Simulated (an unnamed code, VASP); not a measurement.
**BN: VASP beside the unnamed code**

Aim: how closely do two programs agree when they are given the same cell, functional and k mesh? The structure shown is the end of the unnamed-code relaxation below.

Calculated with the unnamed code; plane waves, with VASP 6.6.1 beside it; PBE.

### Step 1. Set-up

Symmetry: I-4m2, No. 119, tetragonal system. The conventional cell has a = 2.537 Å, b = 2.537 Å, c = 3.640 Å, α = 90.00°, β = 90.00°, γ = 90.00°. Nearest to B lie 4 N at 1.56 Å. Nearest to N lie 4 B at 1.56 Å. Farther neighbours and most contacts between anions are not listed.

As a file:

```cif
data_structure
_symmetry_space_group_name_H-M 'I-4m2'
_symmetry_Int_Tables_number 119
_cell_length_a 2.5370
_cell_length_b 2.5370
_cell_length_c 3.6396
_cell_angle_alpha 90.000
_cell_angle_beta 90.000
_cell_angle_gamma 90.000
_cell_volume 23.43
loop_
_atom_site_label
_atom_site_type_symbol
_atom_site_symmetry_multiplicity
_atom_site_Wyckoff_symbol
_atom_site_fract_x
_atom_site_fract_y
_atom_site_fract_z
_atom_site_occupancy
B1 B 2 a 0.00000 0.00000 0.00000 1
N1 N 2 d 0.50000 0.00000 0.25000 1
```

### Step 2. The unnamed code: relaxation, PBE

The unnamed code runs on its PAW soft_1 files.

This run makes the geometry at which the two programs are then compared.

Contents of input.yaml:

```yaml
crystal:
  lattice:
    - [0.0, 1.793922402, 1.8120428303]
    - [1.793922402, 0.0, 1.8120428303]
    - [1.793922402, 1.793922402, 0.0]
  atoms:
    - { symbol: B, position: [0.0, 0.0, 0.0] }
    - { symbol: "N", position: [0.25, 0.25, 0.25] }
  conventional_axes: [[-1, 1, 1], [1, -1, 1], [1, 1, -1]]
kpoints:
  mp_grid: { grid: [12, 12, 12] }
hamiltonian:
  xc: pbe
  pseudopotentials: { kind: paw, paw: { folder: soft_1 } }
scf:
  occupations: { method: fixed }
output:
  forces: true
  stress: true
  eigenvalues: true
relax:
  adjacent_minimum: "off"
  f_tol: 0.001
  max_steps: 60
  cell: { stress_tol: 0.01, fix: [a, b, gamma] }
```

On the command line:

```sh
> dft run input.yaml --threads 4 --pin off --max-ram 10240MiB --backend cpu --events-out ev --progress --plain --runs-dir out
```

Numbers of over 12 decimals in the logs are rounded to 6 here.

What it wrote:

```text
Engine: dft, x86_64-unknown-linux-gnu
Pseudopotentials: kind: paw
Pseudopotential: B, paw, valence charge 3, recommended cutoff 420 eV (normal), soft_1/B.paw
Pseudopotential: N, paw, valence charge 5, recommended cutoff 420 eV (normal), soft_1/N.paw
Functional definition: PBE
  parameter kappa = 0.804
  parameter beta = 0.066725
  exchange = pbe_x(kappa = kappa, mu = beta*pi^2/3)
  correlation = pbe_c(beta = beta)
Crystal: 2 atoms, lattice volume = 11.663 Å³
Basis set: ecut = 420 eV, 255 PW (Γ), exchange–correlation on 36×36×36 points (8 copies of the dense FFT grid, shifted against one another)
Bands: 8, of which v1, the nominal top of the filled ones, is band 4 counted from 1 (3 counted from 0)
Symmetry: 8 space group operations
Space group: I-4m2 (ITA 119), of the structure as read, at distance tolerance 2.3e-5 Å
k-points: 163 of 1728 (time reversal used)
Non-local potential: B, projectors of the file, l = 0: 2, l = 1: 2, l = 2: 1
Non-local potential: N, projectors of the file, l = 0: 2, l = 1: 2, l = 2: 1
PAW form: soft (Blöchl's): semilocal exchange-correlation on the pseudo side does not see the compensation charge
PAW one-centre angular grid: B, 110 points (default); XC on 64 Gauss nodes
PAW one-centre angular grid: N, 110 points (default); XC on 64 Gauss nodes
Initial density: superposition of atomic densities (chi_scale 0.1, normalization cell, long waves kept (reshape's long-wave potential 0.00 eV rms))
Initial wavefunctions: pseudopotential atomic-orbital guess
Functional: x = pbe(κ = 0.804, μ = 0.219515), c = pbe(β = 0.066725)
SCF iter   1: F=—  HF=-542.944780 eV  |F-HF|=—  |Δ(HF+E_count)|=         —  Δρ=1.48e-1  dr2=2.06e0  ethr=3.10e-3  ⟨swp⟩=3.9  Hψ=7373  notcnv=0  defer=276
preconditioner: auto → none  [insulator: Δε(μ)=5.681 eV  Ē_g=20.509 eV  n_scr=0 (ndim 8)  ℏωp=30.8 eV  f_vac=0.000  ε∞_Penn≈3.2]
SCF iter   2: F=—  HF=-542.328006 eV  |F-HF|=—  |Δ(HF+E_count)|=   6.17e-1  Δρ=6.46e-2  dr2=2.65e-1  ethr=3.10e-3  ⟨swp⟩=2.0  Hψ=3837  notcnv=0  defer=43
SCF iter   3: F=—  HF=-542.276167 eV  |F-HF|=—  |Δ(HF+E_count)|=   5.18e-2  Δρ=2.33e-2  dr2=3.76e-2  ethr=3.10e-3  ⟨swp⟩=3.0  Hψ=2142  notcnv=0  defer=276
SCF iter   4: F=—  HF=-542.272838 eV  |F-HF|=—  |Δ(HF+E_count)|=   3.33e-3  Δρ=3.03e-3  dr2=3.73e-4  ethr=4.70e-4  ⟨swp⟩=3.0  Hψ=2289  notcnv=0  defer=319
SCF iter   5: F=—  HF=-542.272982 eV  |F-HF|=—  |Δ(HF+E_count)|=   1.44e-4  Δρ=2.80e-4  dr2=4.42e-6  ethr=4.66e-6  ⟨swp⟩=3.0  Hψ=2167  notcnv=0  defer=324
SCF iter   6: F=—  HF=-542.272982 eV  |F-HF|=—  |Δ(HF+E_count)|=   4.62e-7  Δρ=1.89e-5  dr2=1.02e-8  ethr=1.25e-9  ⟨swp⟩=4.9  Hψ=7991  notcnv=0
SCF iter   7: F=-542.272982 eV  HF=-542.272982 eV  |F-HF|=1.81e-10  |Δ(HF+E_count)|=   2.09e-8  Δρ=1.91e-6  dr2=3.67e-10  ethr=1.27e-10  ⟨swp⟩=1.2  Hψ=3938  notcnv=0
SCF 1 converged in 7 iterations: F = -542.272982 eV  dr2 = 3.67e-10
  greatest PAW one-centre occupation: 0.790 electrons in one spin orbital (limit 2), on the N atom at site 1 (counted from 0), in its partial waves of l = 0
relax step   1: F+E_penalty+E_count = -542.27298176 eV  Δ(F+E_penalty+E_count) = +0.000e0 eV  max|allowed force component| = 2.220e-16 eV/Å  Δτ_max = 0.0000 Å  P = +7.729 GPa  Ω = 11.663 Å³  fix = [a, b, gamma]  reactions: a +9.844, b +9.844 GPa  (7 SCF iters, dr2 threshold 1.00e-7 eV, accepted)
[...]
relax step   2: F+E_penalty+E_count = -542.27334440 eV  Δ(F+E_penalty+E_count) = -3.626e-4 eV  max|allowed force component| = 1.561e-16 eV/Å  Δτ_max = 0.0000 Å  P = +6.419 GPa  Ω = 11.701 Å³  energy of the carried Pulay correction = -1.442e-4 eV  fix = [a, b, gamma]  reactions: a +9.227, b +9.227 GPa  (4 SCF iters, dr2 threshold 2.00e-7 eV, accepted)
[...]
relax step   3: F+E_penalty+E_count = -542.27333001 eV  Δ(F+E_penalty+E_count) = +1.440e-5 eV  max|allowed force component| = 2.567e-16 eV/Å  Δτ_max = 0.0000 Å  P = +6.036 GPa  Ω = 11.712 Å³  energy of the carried Pulay correction = -1.870e-4 eV  fix = [a, b, gamma]  reactions: a +9.050, b +9.050 GPa  (3 SCF iters, dr2 threshold 2.00e-7 eV, accepted)
[...]
relax step   4: F+E_penalty+E_count = -542.27353094 eV  Δ(F+E_penalty+E_count) = -2.009e-4 eV  max|allowed force component| = 3.296e-16 eV/Å  Δτ_max = 0.0000 Å  P = +6.067 GPa  Ω = 11.712 Å³  fix = [a, b, gamma]  reactions: a +9.071, b +9.071 GPa  stress off target by 5.90e-2 GPa on what of the cell is left free  SCF on the basis re-selected at this cell (its energy is not comparable with the rows above)  (6 SCF iters)
[...]
relax step   5: F+E_penalty+E_count = -542.27352791 eV  Δ(F+E_penalty+E_count) = +3.032e-6 eV  max|allowed force component| = 1.249e-16 eV/Å  Δτ_max = 0.0000 Å  P = +6.039 GPa  Ω = 11.713 Å³  energy of the carried Pulay correction = -3.185e-6 eV  fix = [a, b, gamma]  reactions: a +9.058, b +9.058 GPa  (2 SCF iters, dr2 threshold 8.71e-9 eV, accepted)
[...]
relax step   6: F+E_penalty+E_count = -542.27353225 eV  Δ(F+E_penalty+E_count) = -4.340e-6 eV  max|allowed force component| = 1.422e-16 eV/Å  Δτ_max = 0.0000 Å  P = +6.039 GPa  Ω = 11.713 Å³  fix = [a, b, gamma]  reactions: a +9.059, b +9.059 GPa  stress off target by 1.17e-3 GPa on what of the cell is left free  SCF on the basis re-selected at this cell (its energy is not comparable with the rows above)  (5 SCF iters)
basis re-selected at this cell: Δ(F+E_penalty+E_count) = -4.340e-6 eV, ΔP = +0.000 GPa vs the last step (what re-selecting the basis moved, of the pressure what is left beyond the Pulay correction that the steps carried, after the strain that the cell walked since its last selection, with what the two solves' SCF thresholds leave and, on support functions, any second-order correction that the steps lacked; it is no m [...]
SCF converged after 5 iterations
Free energy (F): -542.273532 eV
Harris-Foulkes:  -542.273532 eV  (|F-HF|=1.14e-13)
Internal energy: -542.273532 eV  (E = F + TS)
E sigma→0 (E₀):  -542.273532 eV
Fermi energy:    11.352733 eV
--- Per-component energies (eV) ---
  E_band       = 27.104769
  E_kinetic    = 184.128600
  E_local      = -157.968208  (includes V_loc(G=0)·N_el)
  E_nonlocal   = 42.212426
  E_hartree    = 48.805622
  E_xc         = -93.345416
  E_vxc        = -115.444395  (∫ρ·V_xc dr)
  E_paw        = -206.719075  (= ΣΔE_a)
  E_vpaw       = -23.435825  (= ΣTr[D̂ρ^β])
  E_aug_tail   = 0.000931  (compensation charges beyond the density's cutoff)
  E_ewald      = -359.388412
  E_smearing   = -0.000000  (= −TS)
  E_closure    = 0.000000  (closes the sum)
  Σ components = -542.273532   (vs F -542.273532, Δ=0.00e0)
--- Forces (eV/Å), atoms counted from 1 ---
  atom   1  B     -0.00000000    -0.00000000    -0.00000000
  atom   2  N      0.00000000     0.00000000     0.00000000
  max |Σ_I F_I| component: 2.71e-16 eV/Å
--- Stress (GPa, compression-positive) ---
        9.058532      -0.000000      -0.000000
       -0.000000       9.058532      -0.000000
       -0.000000      -0.000000       0.001166
  P = ⅓ Tr σ = 6.0394 GPa (60.394 kbar)
--- Band table (eV; the first three rows and the last of 163) ---
  k-point 0: bands = ["-9.0234", "11.2068", "11.3527", "11.3527", "20.1369", "20.1369", "20.2389", "21.7591"]
  k-point 1: bands = ["-8.8531", "10.3820", "11.0733", "11.1760", "20.3455", "20.4157", "20.5204", "22.3205"]
  k-point 2: bands = ["-8.3483", "8.2751", "10.6118", "10.7461", "20.6822", "21.0697", "21.1380", "23.6478"]
  k-point 162: bands = ["-3.4962", "2.1959", "6.4887", "6.4887", "15.9477", "20.8130", "29.3290", "29.3290"]
--- Relaxed structure (4 steps of the walk, 4 accepted, 2 SCFs on fresh bases) ---
  F+E_penalty+E_count = -542.27353225 eV   max|allowed force component| = 1.422e-16 eV/Å   (the final SCF, on the basis selected at the relaxed cell)
  cell:  # Å, volume = 11.7127 Å³
    - [0, 1.793922402, 1.819784]
    - [1.793922402, 0, 1.819784]
    - [1.793922402, 1.793922402, 0]
  atoms:
    - { symbol: B, position: [0, 0, 0] }
    - { symbol: N, position: [0.250000, 0.250000, 0.250000] }
```

Run time: 9.8 s. Hardware: 4 threads of Intel Xeon at 2.50GHz (Skylake/Cascade Lake), shared host; peak memory 0.33 GiB.

### Step 3. VASP: single point, PBE, pair 1

The same cell, functional and mesh now go to VASP, with its own data sets.

Lines of VASP's logs that name or quote its potential files are left out.

Contents of INCAR:

```
SYSTEM = BN
PREC = Accurate
ENCUT = 600
EDIFF = 1E-06
NELM = 120
ISMEAR = 0
SIGMA = 0.01
LREAL = .FALSE.
ALGO = Normal
GGA = PE
NBANDS = 10
LORBIT = 11
LWAVE = .FALSE.
LCHARG = .FALSE.
ISIF = 2
LASPH = .TRUE.
GGA_COMPAT = .FALSE.
EFERMI = MIDGAP
```

Contents of POSCAR:

```
BN
1.0
    0.0000000000      1.7939224020      1.8197836950
    1.7939224020      0.0000000000      1.8197836950
    1.7939224020      1.7939224020      0.0000000000
B N
1 1
Direct
    0.0000000000      0.0000000000      0.0000000000
    0.2500000000      0.2500000000      0.2500000000
```

Contents of KPOINTS:

```
Automatic mesh
0
Gamma
12 12 12
0 0 0
```

PAW data sets: B and N (PBE family, release 64).

On the command line:

```sh
> mpirun -np 1 vasp_std
```

What it wrote:

```text
[banner, memory and clock lines left out]
running    1 mpi-ranks, on    1 nodes
 distrk:  each k-point on    1 cores,    1 groups
 distr:  one band on    1 cores,    1 groups

 POSCAR found type information on POSCAR B N
 POSCAR found :  2 types and       2 ions
 LDA part: xc-table for (Slater+PW92), standard interpolation
 POSCAR, INCAR and KPOINTS ok, starting setup
 FFT: planning ... GRIDC
 FFT: planning ... GRID_SOFT
 FFT: planning ... GRID
 WAVECAR not read
 entering main loop
       N       E                     dE             d eps       ncg     rms          rms(c)
DAV:   1     0.139154931222E+02    0.13915E+02   -0.55332E+03  3348   0.897E+02
DAV:   2    -0.178354441720E+02   -0.31751E+02   -0.30654E+02  3908   0.197E+02
DAV:   3    -0.184251377816E+02   -0.58969E+00   -0.58875E+00  3864   0.231E+01
DAV:   4    -0.184259777787E+02   -0.84000E-03   -0.83997E-03  3588   0.930E-01
DAV:   5    -0.184259786267E+02   -0.84798E-06   -0.84797E-06  3738   0.305E-02    0.673E+00
DAV:   6    -0.175366047721E+02    0.88937E+00   -0.30319E+00  4142   0.115E+01    0.328E+00
DAV:   7    -0.174614986787E+02    0.75106E-01   -0.10019E-01  3580   0.283E+00    0.191E+00
DAV:   8    -0.174468848698E+02    0.14614E-01   -0.38125E-02  3724   0.154E+00    0.200E-01
DAV:   9    -0.174471050089E+02   -0.22014E-03   -0.80202E-04  3492   0.271E-01    0.790E-02
DAV:  10    -0.174471818371E+02   -0.76828E-04   -0.11269E-04  3576   0.103E-01    0.152E-02
DAV:  11    -0.174471867547E+02   -0.49177E-05   -0.84395E-06  3788   0.257E-02    0.934E-03
DAV:  12    -0.174471867832E+02   -0.28458E-07   -0.15245E-06  2142   0.968E-03
   1 F= -.17447187E+02 E0= -.17447187E+02  d E =0.000000E+00
```

Hardware: 1 MPI rank of Intel Xeon Platinum 8488C (Sapphire Rapids), shared host.

Parts of OUTCAR (step 3):

```text
ion  position               nearest neighbor table
   1  0.000  0.000  0.000-   2 1.56   2 1.56   2 1.56   2 1.56
   2  0.250  0.250  0.250-   1 1.56   1 1.56   1 1.56   1 1.56

  LATTYP: Found a body centered tetragonal cell.
 ALAT       =     2.5369893908
 C/A-ratio  =     1.4346009500

 Subroutine GETGRP returns: Found  8 space group operations
 (whereof  8 operations were pure point group operations)

The static configuration has the point symmetry D_2d.

 Found    163 irreducible k-points:

   k-points           NKPTS =    163   k-points in BZ     NKDIM =    163   number of bands    NBANDS=     10

   dimension x,y,z NGX =    20 NGY =   20 NGZ =   20
   dimension x,y,z NGXF=    40 NGYF=   40 NGZF=   40

   ENCUT  =  600.0 eV  44.10 Ry    6.64 a.u.   5.10  5.10  5.07*2*pi/ulx,y,z

   NELECT =       8.0000    total number of electrons

 k-points in reciprocal lattice and weights: Automatic mesh
   0.00000000  0.00000000  0.00000000       0.001
   0.08333333  0.00000000  0.00000000       0.005
   0.16666667 -0.00000000  0.00000000       0.005
   0.25000000  0.00000000  0.00000000       0.005
   0.33333333 -0.00000000  0.00000000       0.005
   0.41666667  0.00000000  0.00000000       0.005
   0.50000000  0.00000000  0.00000000       0.002
   0.08333333  0.08333333  0.00000000       0.001
   0.16666667  0.08333333  0.00000000       0.005
[...]
-0.33333333  0.16666667  0.50000000       0.002
  -0.25000000  0.25000000  0.50000000       0.001

 average (electrostatic) potential at core
       1 -24.3583       2 -60.2920

 E-fermi :   9.7231

 k-point     1 :       0.0000    0.0000    0.0000
  band No.  band energies     occupation
      1     -12.8199      2.00000
      2       7.4086      2.00000
      3       7.5543      2.00000
      4       7.5543      2.00000
      5      16.3328      0.00000
      6      16.3328      0.00000
      7      16.4350      0.00000
      8      17.9896      0.00000
      9      32.4159      0.00000
    ...

 k-point     2 :       0.0833    0.0000    0.0000
  band No.  band energies     occupation
      1     -12.6497      2.00000
      2       6.5832      2.00000
      3       7.2748      2.00000
      4       7.3775      2.00000
      5      16.5448      0.00000
      6      16.6120      0.00000
      7      16.7180      0.00000
      8      18.5455      0.00000
      9      32.1821      0.00000
    ...

 k-point     3 :       0.1667   -0.0000    0.0000
  band No.  band energies     occupation
      1     -12.1455      2.00000
      2       4.4762      2.00000
      3       6.8133      2.00000
      4       6.9477      2.00000
      5      16.8883      0.00000
      6      17.2666      0.00000
      7      17.3358      0.00000
      8      19.8635      0.00000
      9      31.2980      0.00000
    ...

  Total        0.6787588      0.6787588      0.0167072      0.0000000      0.0000000      0.0000000
  in kB       92.8472416     92.8472416      2.2853733      0.0000000      0.0000000      0.0000000
  external PRESSURE =      62.6599521 kB  Pullay stress =       0.0000000 kB

  energy-cutoff  :      600.00
  volume of cell :       11.71
      direct lattice vectors                 reciprocal lattice vectors
     0.000000000  1.793922402  1.819783695    -0.278718856  0.278718856  0.274757929
     1.793922402  0.000000000  1.819783695     0.278718856 -0.278718856  0.274757929
     1.793922402  1.793922402  0.000000000     0.278718856  0.278718856 -0.274757929

 POSITION                                       TOTAL-FORCE (eV/Angst)
 -----------------------------------------------------------------------------------
      0.00000      0.00000      0.00000        -0.000000     -0.000000      0.000000
      0.89696      0.89696      0.90989         0.000000      0.000000     -0.000000
 -----------------------------------------------------------------------------------
    total drift:                               -0.000000     -0.000000      0.000001

  FREE ENERGIE OF THE ION-ELECTRON SYSTEM (eV)
  ---------------------------------------------------
  free  energy   TOTEN  =       -17.4471867832 eV

  energy  without entropy=      -17.4471867832  energy(sigma->0) =      -17.44718678

 total charge
# of ion       s       p       d       tot
------------------------------------------
    1        0.681   1.372   0.000   2.052
    2        1.211   2.762   0.000   3.973
--------------------------------------------------
tot          1.892   4.134   0.000   6.025

[... 3 further parts left out ...]
```

The run ends at a pressure of 6.27 GPa.

### Step 4. Differences

Known differences besides the potentials themselves: fixed occupations in the unnamed code, narrow Gaussian smearing in VASP; the cutoff is 420 eV in the unnamed code and 600 eV in VASP; the unnamed code's pressure holds a Pulay correction, VASP's none. Total energies have different zeros and are not compared.

Both answers:

```
              quantity  unnamed  VASP  difference
        pressure (GPa)    6.04   6.27       -0.23
gap on the k mesh (eV)   4.345  4.338      +0.007
```

A gap on the mesh is an upper bound, since the band edges may lie between its points.

### Step 5. The unnamed code: relaxation, PBE

This run makes the geometry at which the two programs are then compared. The cell compared in this pair holds 11.53 Å³, against 11.71 Å³ for the pair before.

The structure compared here is the end of the unnamed-code relaxation.

Changes to input.yaml since step 2:

```diff
@@ -2,5 +2,5 @@
   lattice:
-    - [0.0, 1.793922402, 1.8120428303]
-    - [1.793922402, 0.0, 1.8120428303]
-    - [1.793922402, 1.793922402, 0.0]
+    - [0.0, 1.7758019737, 1.819783695]
+    - [1.7758019737, 0.0, 1.819783695]
+    - [1.7758019737, 1.7758019737, 0.0]
   atoms:
```

On the command line:

```sh
> dft run input.yaml --threads 4 --pin off --max-ram 10240MiB --backend cpu --events-out ev --progress --plain --runs-dir out
```

What it wrote:

```text
[...]
Crystal: 2 atoms, lattice volume = 11.477 Å³
Basis set: ecut = 420 eV, 231 PW (Γ), exchange–correlation on 36×36×36 points (8 copies of the dense FFT grid, shifted against one another)
Bands: 8, of which v1, the nominal top of the filled ones, is band 4 counted from 1 (3 counted from 0)
Symmetry: 8 space group operations
[...]
k-points: 163 of 1728 (time reversal used)
[...]
P = ⅓ Tr σ = 12.5358 GPa (125.358 kbar)
--- Band table (eV; the first three rows and the last of 163) ---
[...]
--- Relaxed structure (4 steps of the walk, 4 accepted, 2 SCFs on fresh bases) ---
[...]
cell:  # Å, volume = 11.5260 Å³
    - [0, 1.7758019737, 1.827502]
    - [1.7758019737, 0, 1.827502]
    - [1.7758019737, 1.7758019737, 0]
  atoms:
    - { symbol: B, position: [0, 0, 0] }
    - { symbol: N, position: [0.250000, 0.250000, 0.25] }
[key lines of the parts left out:]
SCF converged after 5 iterations
Free energy (F): -542.253126 eV
Fermi energy:    11.668250 eV
```

Elapsed: 9.8 s, on 4 threads of Intel Xeon at 2.50GHz (Skylake/Cascade Lake), shared host; peak memory 0.32 GiB.

### Step 6. VASP: single point, PBE, pair 2

The same cell, functional and mesh now go to VASP, with its own data sets.

INCAR is that of step 3.

Contents of POSCAR:

```
BN
1.0
    0.0000000000      1.7758019737      1.8275021272
    1.7758019737      0.0000000000      1.8275021272
    1.7758019737      1.7758019737      0.0000000000
B N
1 1
Direct
    0.0000000000      0.0000000000      0.0000000000
    0.2500000000      0.2500000000      0.2500000000
```

KPOINTS is that of step 3.

On the command line:

```sh
> mpirun -np 1 vasp_std
```

What it wrote:

```text
[... set-up lines as in an earlier step ...]
 entering main loop
       N       E                     dE             d eps       ncg     rms          rms(c)
DAV:   1     0.151941050000E+02    0.15194E+02   -0.55957E+03  3332   0.899E+02
DAV:   2    -0.177952996554E+02   -0.32989E+02   -0.31731E+02  3962   0.199E+02
DAV:   3    -0.184295639580E+02   -0.63426E+00   -0.63263E+00  3856   0.237E+01
DAV:   4    -0.184304973922E+02   -0.93343E-03   -0.93339E-03  3606   0.961E-01
[...]
DAV:  10    -0.174258596064E+02   -0.74930E-04   -0.11042E-04  3582   0.101E-01    0.153E-02
DAV:  11    -0.174258643206E+02   -0.47142E-05   -0.80686E-06  3806   0.252E-02    0.931E-03
DAV:  12    -0.174258643357E+02   -0.15072E-07   -0.14509E-06  2100   0.949E-03
   1 F= -.17425864E+02 E0= -.17425864E+02  d E =0.000000E+00
```

[end of part 1 of 2]

[Lines on the potential files, build, host, timing and source positions are cut from VASP's logs without a mark.]

[Logs are printed without paths, hosts, clocks, repeated set-up lines and the standing remarks that a program may print on its own settings, such as how far it seeks lower states.]

[Hosts, paths, dates, database ids (printed as entryN), source tags and the programs' standing remarks are cut or masked in the printed files.]

[VASP runs that did not converge can be left out without a line of their own.]
